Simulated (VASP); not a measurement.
# Al16Ru15 (a cell with a defect) in VASP: further runs, part 2 of 2

VASP 6.6.1. The steps go on from the part before.

## (3) Single point, PBE

Input file INCAR:

```
PREC = Accurate ; ENCUT = 400
EDIFF = 1E-6 ; ISMEAR = 1
SIGMA = 0.1 ; LREAL = Auto
LASPH = True ; NELM = 120
ALGO = Normal ; ISIF = 2
LWAVE = False ; LCHARG = False
GGA = PE ; NBANDS = 150
GGA_COMPAT = False
```

Input file KPOINTS:

```
Automatic mesh
0
Gamma
  1 1 1
```

Input file POSCAR:

```
Al16Ru15
1.0
    0.0000000000      6.0068828200      6.0068828200
    6.0068828200      0.0000000000      6.0068828200
    6.0068828200      6.0068828200      0.0000000000
Al Ru
16 15
Direct
   -0.0007941148      0.0008520630     -0.0005823845
    0.2502869440      0.2519281002      0.2505078400
   -0.0008000399      0.0008517876      0.5001142432
    0.2502972988      0.2519342227      0.7468408621
   -0.0008021888      0.5015370476     -0.0005759600
    0.2502875438      0.7482940266      0.2505000147
    0.0021017504      0.5001117079      0.4986848348
    0.2488615985      0.7511976568      0.7497616632
    0.4998965214      0.0008454128     -0.0005815838
    0.7466100090      0.2519441335      0.2505169235
    0.4984553406      0.0037822078      0.4986738526
    0.7495481090      0.2505007571      0.7497622417
    0.4984652602      0.5001085361      0.0023308887
    0.7495434893      0.7511887420      0.2490779013
    0.4984597350      0.5001015401      0.4986723748
    0.7495418886      0.7511980244      0.7497709888
    0.1243678725      0.1260250406      0.1245908138
    0.1220030478      0.1236627487      0.6269543902
    0.3743750124      0.3760210211      0.8745937012
    0.1220041276      0.6283897631      0.1222253007
    0.3743797428      0.8760175219      0.3745932040
    0.1219930058      0.6284006206      0.6269669731
    0.3743786255      0.8760196905      0.8745912108
    0.6267486367      0.1236469811      0.1222128939
    0.8743782064      0.3760195144      0.3745916374
    0.6267455728      0.1236465994      0.6269696864
    0.8743804335      0.3760193893      0.8745918326
    0.6267373119      0.6283922671      0.1222214938
    0.8743771739      0.8760189432      0.3745928898
    0.6243684598      0.6260232531      0.6245912786
    0.8743941182      0.8760110634      0.8746008089
```

Potentials or basis: VASP PAW PBE potentials, release 64 (Al, Ru_pv).

Command:

```sh
> cat potpaw_PBE.64/Al/POTCAR potpaw_PBE.64/Ru_pv/POTCAR > POTCAR
> mpirun -np 1 vasp_gam > vasp.out
```

OUTCAR:

```text
PREC = Accurate
   ENCUT = 400
   EDIFF = 1E-6
   ISMEAR = 1
   LREAL = Auto
   LASPH = True
   NELM = 120
   ISIF = 2
   GGA = PE

 ion  position               nearest neighbor table
   1  0.999  0.001  0.999-  24 2.58  20 2.58  18 2.58  31 2.60  27 2.60  23 2.60  29 2.60  17 2.60
                             8 3.00  12 3.00  14 3.00   6 3.02   4 3.02  10 3.02
   2  0.250  0.252  0.251-  25 2.61  21 2.61  19 2.61  18 2.61  20 2.61  24 2.61  17 2.62  11 2.98
                            13 2.98   7 2.98   3 3.02   9 3.02   5 3.02
   3  0.999  0.001  0.500-  22 2.58  18 2.58  26 2.58  31 2.60  25 2.60  29 2.60  21 2.60  17 2.60
                            12 3.00   8 3.00  16 3.00   2 3.02   6 3.02  10 3.02
   4  0.250  0.252  0.747-  23 2.61  27 2.61  19 2.61  26 2.61  18 2.61  22 2.61  17 2.62  11 2.98
                            15 2.98   7 2.98   1 3.02   9 3.02   5 3.02
   5  0.999  0.502  0.999-  22 2.58  20 2.58  28 2.58  31 2.60  27 2.60  25 2.60  19 2.60  17 2.60
                            14 3.00  16 3.00   8 3.00   2 3.02  10 3.02   4 3.02
   6  0.250  0.748  0.251-  23 2.61  21 2.61  29 2.61  28 2.61  20 2.61  22 2.61  17 2.62  15 2.98
                            13 2.98   7 2.98   9 3.02   1 3.02   3 3.02
   7  0.002  0.500  0.499-  27 2.61  29 2.61  25 2.61  18 2.61  20 2.61  22 2.61  30 2.62   4 2.98
                             2 2.98   6 2.98  12 3.02  14 3.02  16 3.02
   8  0.249  0.751  0.750-  22 2.58  20 2.58  18 2.58  31 2.60  21 2.60  23 2.60  19 2.60  30 2.60
                             3 3.00   1 3.00   5 3.00  13 3.02  11 3.02  15 3.02
   9  0.500  0.001  0.999-  24 2.58  26 2.58  28 2.58  31 2.60  23 2.60  21 2.60  19 2.60  17 2.60
[... 31 lines left out ...]
  25  0.874  0.376  0.375-   5 2.60   3 2.60  14 2.60  12 2.60   2 2.61   7 2.61  10 2.61  15 2.61
                            17 3.00  30 3.00  18 3.00  20 3.00  26 3.00  28 3.00
  26  0.627  0.124  0.627-  16 2.58   9 2.58  12 2.58   3 2.58   4 2.61  11 2.61  10 2.61  15 2.61
                            31 2.98  23 3.00  19 3.00  29 3.00  25 3.00
  27  0.874  0.376  0.875-   5 2.60   1 2.60  16 2.60  12 2.60   7 2.61  13 2.61   4 2.61  10 2.61
                            17 3.00  30 3.00  22 3.00  18 3.00  28 3.00  24 3.00
  28  0.627  0.628  0.122-  16 2.58   9 2.58  14 2.58   5 2.58  13 2.61  10 2.61   6 2.61  15 2.61
                            31 2.98  23 3.00  21 3.00  27 3.00  25 3.00
  29  0.874  0.876  0.375-   1 2.60   3 2.60  16 2.60  14 2.60   7 2.61   6 2.61  11 2.61  10 2.61
                            17 3.00  30 3.00  22 3.00  20 3.00  26 3.00  24 3.00
  30  0.624  0.626  0.625-   8 2.60  14 2.60  12 2.60  16 2.60   7 2.62  13 2.62  15 2.62  11 2.62
                            21 3.00  19 3.00  23 3.00  25 3.00  29 3.00  27 3.00
  31  0.874  0.876  0.875-   8 2.60   1 2.60   5 2.60  14 2.60   3 2.60  12 2.60  16 2.60   9 2.60
                            20 2.97  22 2.97  24 2.97  18 2.97  28 2.98  26 2.98

  LATTYP: Found a face centered cubic cell.
 ALAT       =    12.0137656400

  Lattice vectors:

 A1 = (   0.0000000000,   6.0068828200,   6.0068828200)
 A2 = (   6.0068828200,   0.0000000000,   6.0068828200)
 A3 = (   6.0068828200,   6.0068828200,   0.0000000000)

Analysis of symmetry for initial positions (statically):
=====================================================================
 Subroutine PRICEL returns:
 Original cell was already a primitive cell.

 Routine SETGRP: Setting up the symmetry group for a
 face centered cubic supercell.

 Subroutine GETGRP returns: Found  2 space group operations
 (whereof  1 operations were pure point group operations)
 out of a pool of 48 trial point group operations.

The static configuration has the point symmetry C_1 .
 The point group associated with its full space group is C_1h.

Analysis of symmetry for dynamics (positions and initial velocities):
=====================================================================
 Subroutine PRICEL returns:
 Original cell was already a primitive cell.

 Routine SETGRP: Setting up the symmetry group for a
[... 132 lines left out ...]
   PREC   = accura    normal or accurate (medium, high low for compatibility)
   ISTART =      0    job   : 0-new  1-cont  2-samecut
   ICHARG =      2    charge: 1-file 2-atom 10-const
   ISPIN  =      1    spin polarized calculation?
   LNONCOLLINEAR =      F non collinear calculations
   LSORBIT =      F    spin-orbit coupling
   LASPH  =      T    aspherical Exc in radial PAW
   ENCUT  =  400.0 eV  29.40 Ry    5.42 a.u.  13.85 13.85 13.85*2*pi/ulx,y,z
   NELM   =    120;   NELMIN=  2; NELMDL= -5     # of ELM steps
   EDIFF  = 0.1E-05   stopping-criterion for ELM
   LREAL  =      T    real-space projection
   EDIFFG = 0.1E-04   stopping-criterion for IOM
   NSW    =      0    number of steps for IOM
   IBRION =     -1    ionic relax: 0-MD 1-quasi-New 2-CG
   NFREE  =      0    steps in history (QN), initial steepest desc. (CG)
   ISIF   =      2    stress and relaxation
   ISYM   =      2    0-nonsym 1-usesym 2-fastsym
   POTIM  = 0.5000    time-step for ionic-motion
   TEBEG  =    0.0;   TEEND  =   0.0 temperature during run
   PSTRESS=    0.0 pullay stress
   NELECT =     258.0000    total number of electrons
   NUPDOWN=      -1.0000    fix difference up-down
   EMIN   =  10.00;   EMAX   =-10.00  energy-range for DOS
   EFERMI =   0.00;   METHOD = LEGACY
   ISMEAR =     1;   SIGMA  =   0.10  broadening in eV -4-tet -1-fermi 0-gaus
   EFERMI_NEDOS =   21; number of points for ismear=-14 and -15
   IALGO  =     38    algorithm
   IMIX   =      4    mixing-type and parameters
     AMIX     =   0.40;   BMIX     =  1.00
     AMIX_MAG =   1.60;   BMIX_MAG =  1.00
  volume/ion in A,a.u.               =      13.98        94.37
  Fermi-wavevector in a.u.,A,eV,Ry     =   1.377069  2.602282 25.800972  1.896318
  Thomas-Fermi vector in A             =   2.502256
   LORBIT       =      0    0 simple, 1 ext, 2 COOP (PROOUT), +10 PAW based schemes
   GGA     = PE    functional components
   LHFCALC =     F    Hartree Fock is set to
   AEXX    =    0.0000 exact exchange contribution
   IVDW    =     0    specifies the selected vdW correction
   LEPSILON=     F    determine dielectric tensor
   LRPA    =     F    only Hartree local field effects (RPA)
 non-spin polarized calculation
 Methfessel and Paxton  Order N= 1 SIGMA  =   0.10
  energy-cutoff  :      400.00
  volume of cell :      433.49
 maximum number of plane-waves:      3900
 NGX is ok and might be reduce to    54
   NGX = 27   NGY = 27   NGZ = 27

 number of electron     257.9999924 magnetization

 Free energy of the ion-electron system (eV)
  ---------------------------------------------------
  ext. energy  EPLUGINS =         0.00000000
  ---------------------------------------------------
  free energy    TOTEN  =      -224.19152890 eV

  energy without entropy =     -224.11698751  energy(sigma->0) =     -224.16668177

 E-fermi :   9.7835     XC(G=0): -12.2781

 val. band max:        9.7633963192   @ k =   0.0000   0.0000   0.0000
 cond. band min:      10.0903731994   @ k =   0.0000   0.0000   0.0000
 fundamental gap:      0.3269768802
 Fermi energy:         9.7835267812

 k-point     1 :       0.0000    0.0000    0.0000
  band No.  band energies     occupation
      1     -32.4274      2.00000
      2     -32.4273      2.00000
      3     -32.4273      2.00000
      4     -32.3710      2.00000
      5     -32.3709      2.00000
      6     -32.3709      2.00000
[... 133 lines left out ...]
    140      11.8534      0.00000
    141      12.1300      0.00000
 [bands above 141 left out]

------------------------ aborting loop because EDIFF is reached ----------------------------------------

  FORCE on cell =-STRESS in cart. coord.  units (eV):
  Direction    XX          YY          ZZ          XY          YZ          ZX
  --------------------------------------------------------------------------------------
  -------------------------------------------------------------------------------------
  Total      -15.1635561    -15.1643149    -15.1593226      0.0029160      0.0000000      0.0000000
  in kB      -56.0446511    -56.0474555    -56.0290040      0.0107774      0.0000000      0.0000000
  external PRESSURE =     -56.0403702 kB  Pullay stress =       0.0000000 kB

 VOLUME and BASIS-vectors are now :
 -----------------------------------------------------------------------------
  energy-cutoff  :      400.00
  volume of cell :      433.49
      direct lattice vectors                 reciprocal lattice vectors
     0.000000000  6.006882820  6.006882820    -0.083237848  0.083237848  0.083237848
     6.006882820  0.000000000  6.006882820     0.083237848 -0.083237848  0.083237848
     6.006882820  6.006882820  0.000000000     0.083237848  0.083237848 -0.083237848

 POSITION                                       TOTAL-FORCE (eV/Angst)
 -----------------------------------------------------------------------------------
      6.00850     12.00550      6.00723         0.000046      0.001158      0.000117
      3.01807      3.00822      3.01675        -0.000481     -0.000020      0.000141
      3.00924      9.00620      6.00719        -0.001303      0.000144      0.000431
      5.99952      5.98969      3.01685         0.000372      0.000275     -0.000344
      9.01610     12.00549      9.01474        -0.000832      0.000680     -0.000317
      5.99964      3.00817      5.99836        -0.000083      0.000290     -0.000320
[... 23 lines left out ...]
      7.51229      7.50235      7.51096         0.000438      0.000021      0.000009
     10.51572     10.50601     10.51448         0.000407     -0.001588     -0.000000
 -----------------------------------------------------------------------------------
    total drift:                                0.006391     -0.000579      0.184965

  FREE ENERGIE OF THE ION-ELECTRON SYSTEM (eV)
  ---------------------------------------------------
  free  energy   TOTEN  =      -224.1915289008 eV

  energy  without entropy=     -224.1169875072  energy(sigma->0) =     -224.16668177
```

Run time: 6.5 min. Hardware: 1 thread of Intel Xeon 8481C, shared host; peak memory 0.4 GiB.

Results:

```yaml
Free_energy: -224.1915 eV
Pressure: -5.6 GPa
Band_gap_on_the_k_mesh: zero (filled and empty bands touch)
```

Forces in eV/Å, atoms in the order of the input:
```
Al   0.000  0.001  0.000
Al   0.000  0.000  0.000
Al  -0.001  0.000  0.000
Al   0.000  0.000  0.000
Al  -0.001  0.001  0.000
Al   0.000  0.000  0.000
Al   0.000  0.000  0.000
Al  -0.001  0.001  0.000
Al   0.000  0.001 -0.001
Al  -0.001  0.001  0.000
Al  -0.001  0.001  0.000
Al   0.000  0.001  0.001
Al   0.000  0.000  0.000
Al   0.000  0.001  0.000
Al   0.000  0.000  0.000
Al  -0.001  0.000  0.000
Ru   0.000  0.000  0.000
Ru   0.001  0.000 -0.002
Ru   0.000  0.000  0.000
Ru   0.000 -0.002  0.000
Ru   0.001 -0.001  0.000
Ru   0.001  0.000  0.000
Ru   0.001  0.000  0.000
Ru   0.000  0.000  0.000
Ru   0.001  0.000  0.000
Ru   0.000  0.001  0.000
Ru   0.001 -0.001  0.000
Ru   0.001  0.000  0.002
Ru   0.001  0.000  0.000
Ru   0.000  0.000  0.000
Ru   0.000 -0.002  0.000
```

Caveat: the k points lie up to 0.91 Å⁻¹ apart, too coarse for converged energies, forces and pressures.

The gap in the log of VASP goes by the Fermi energy; the results here count the filled bands.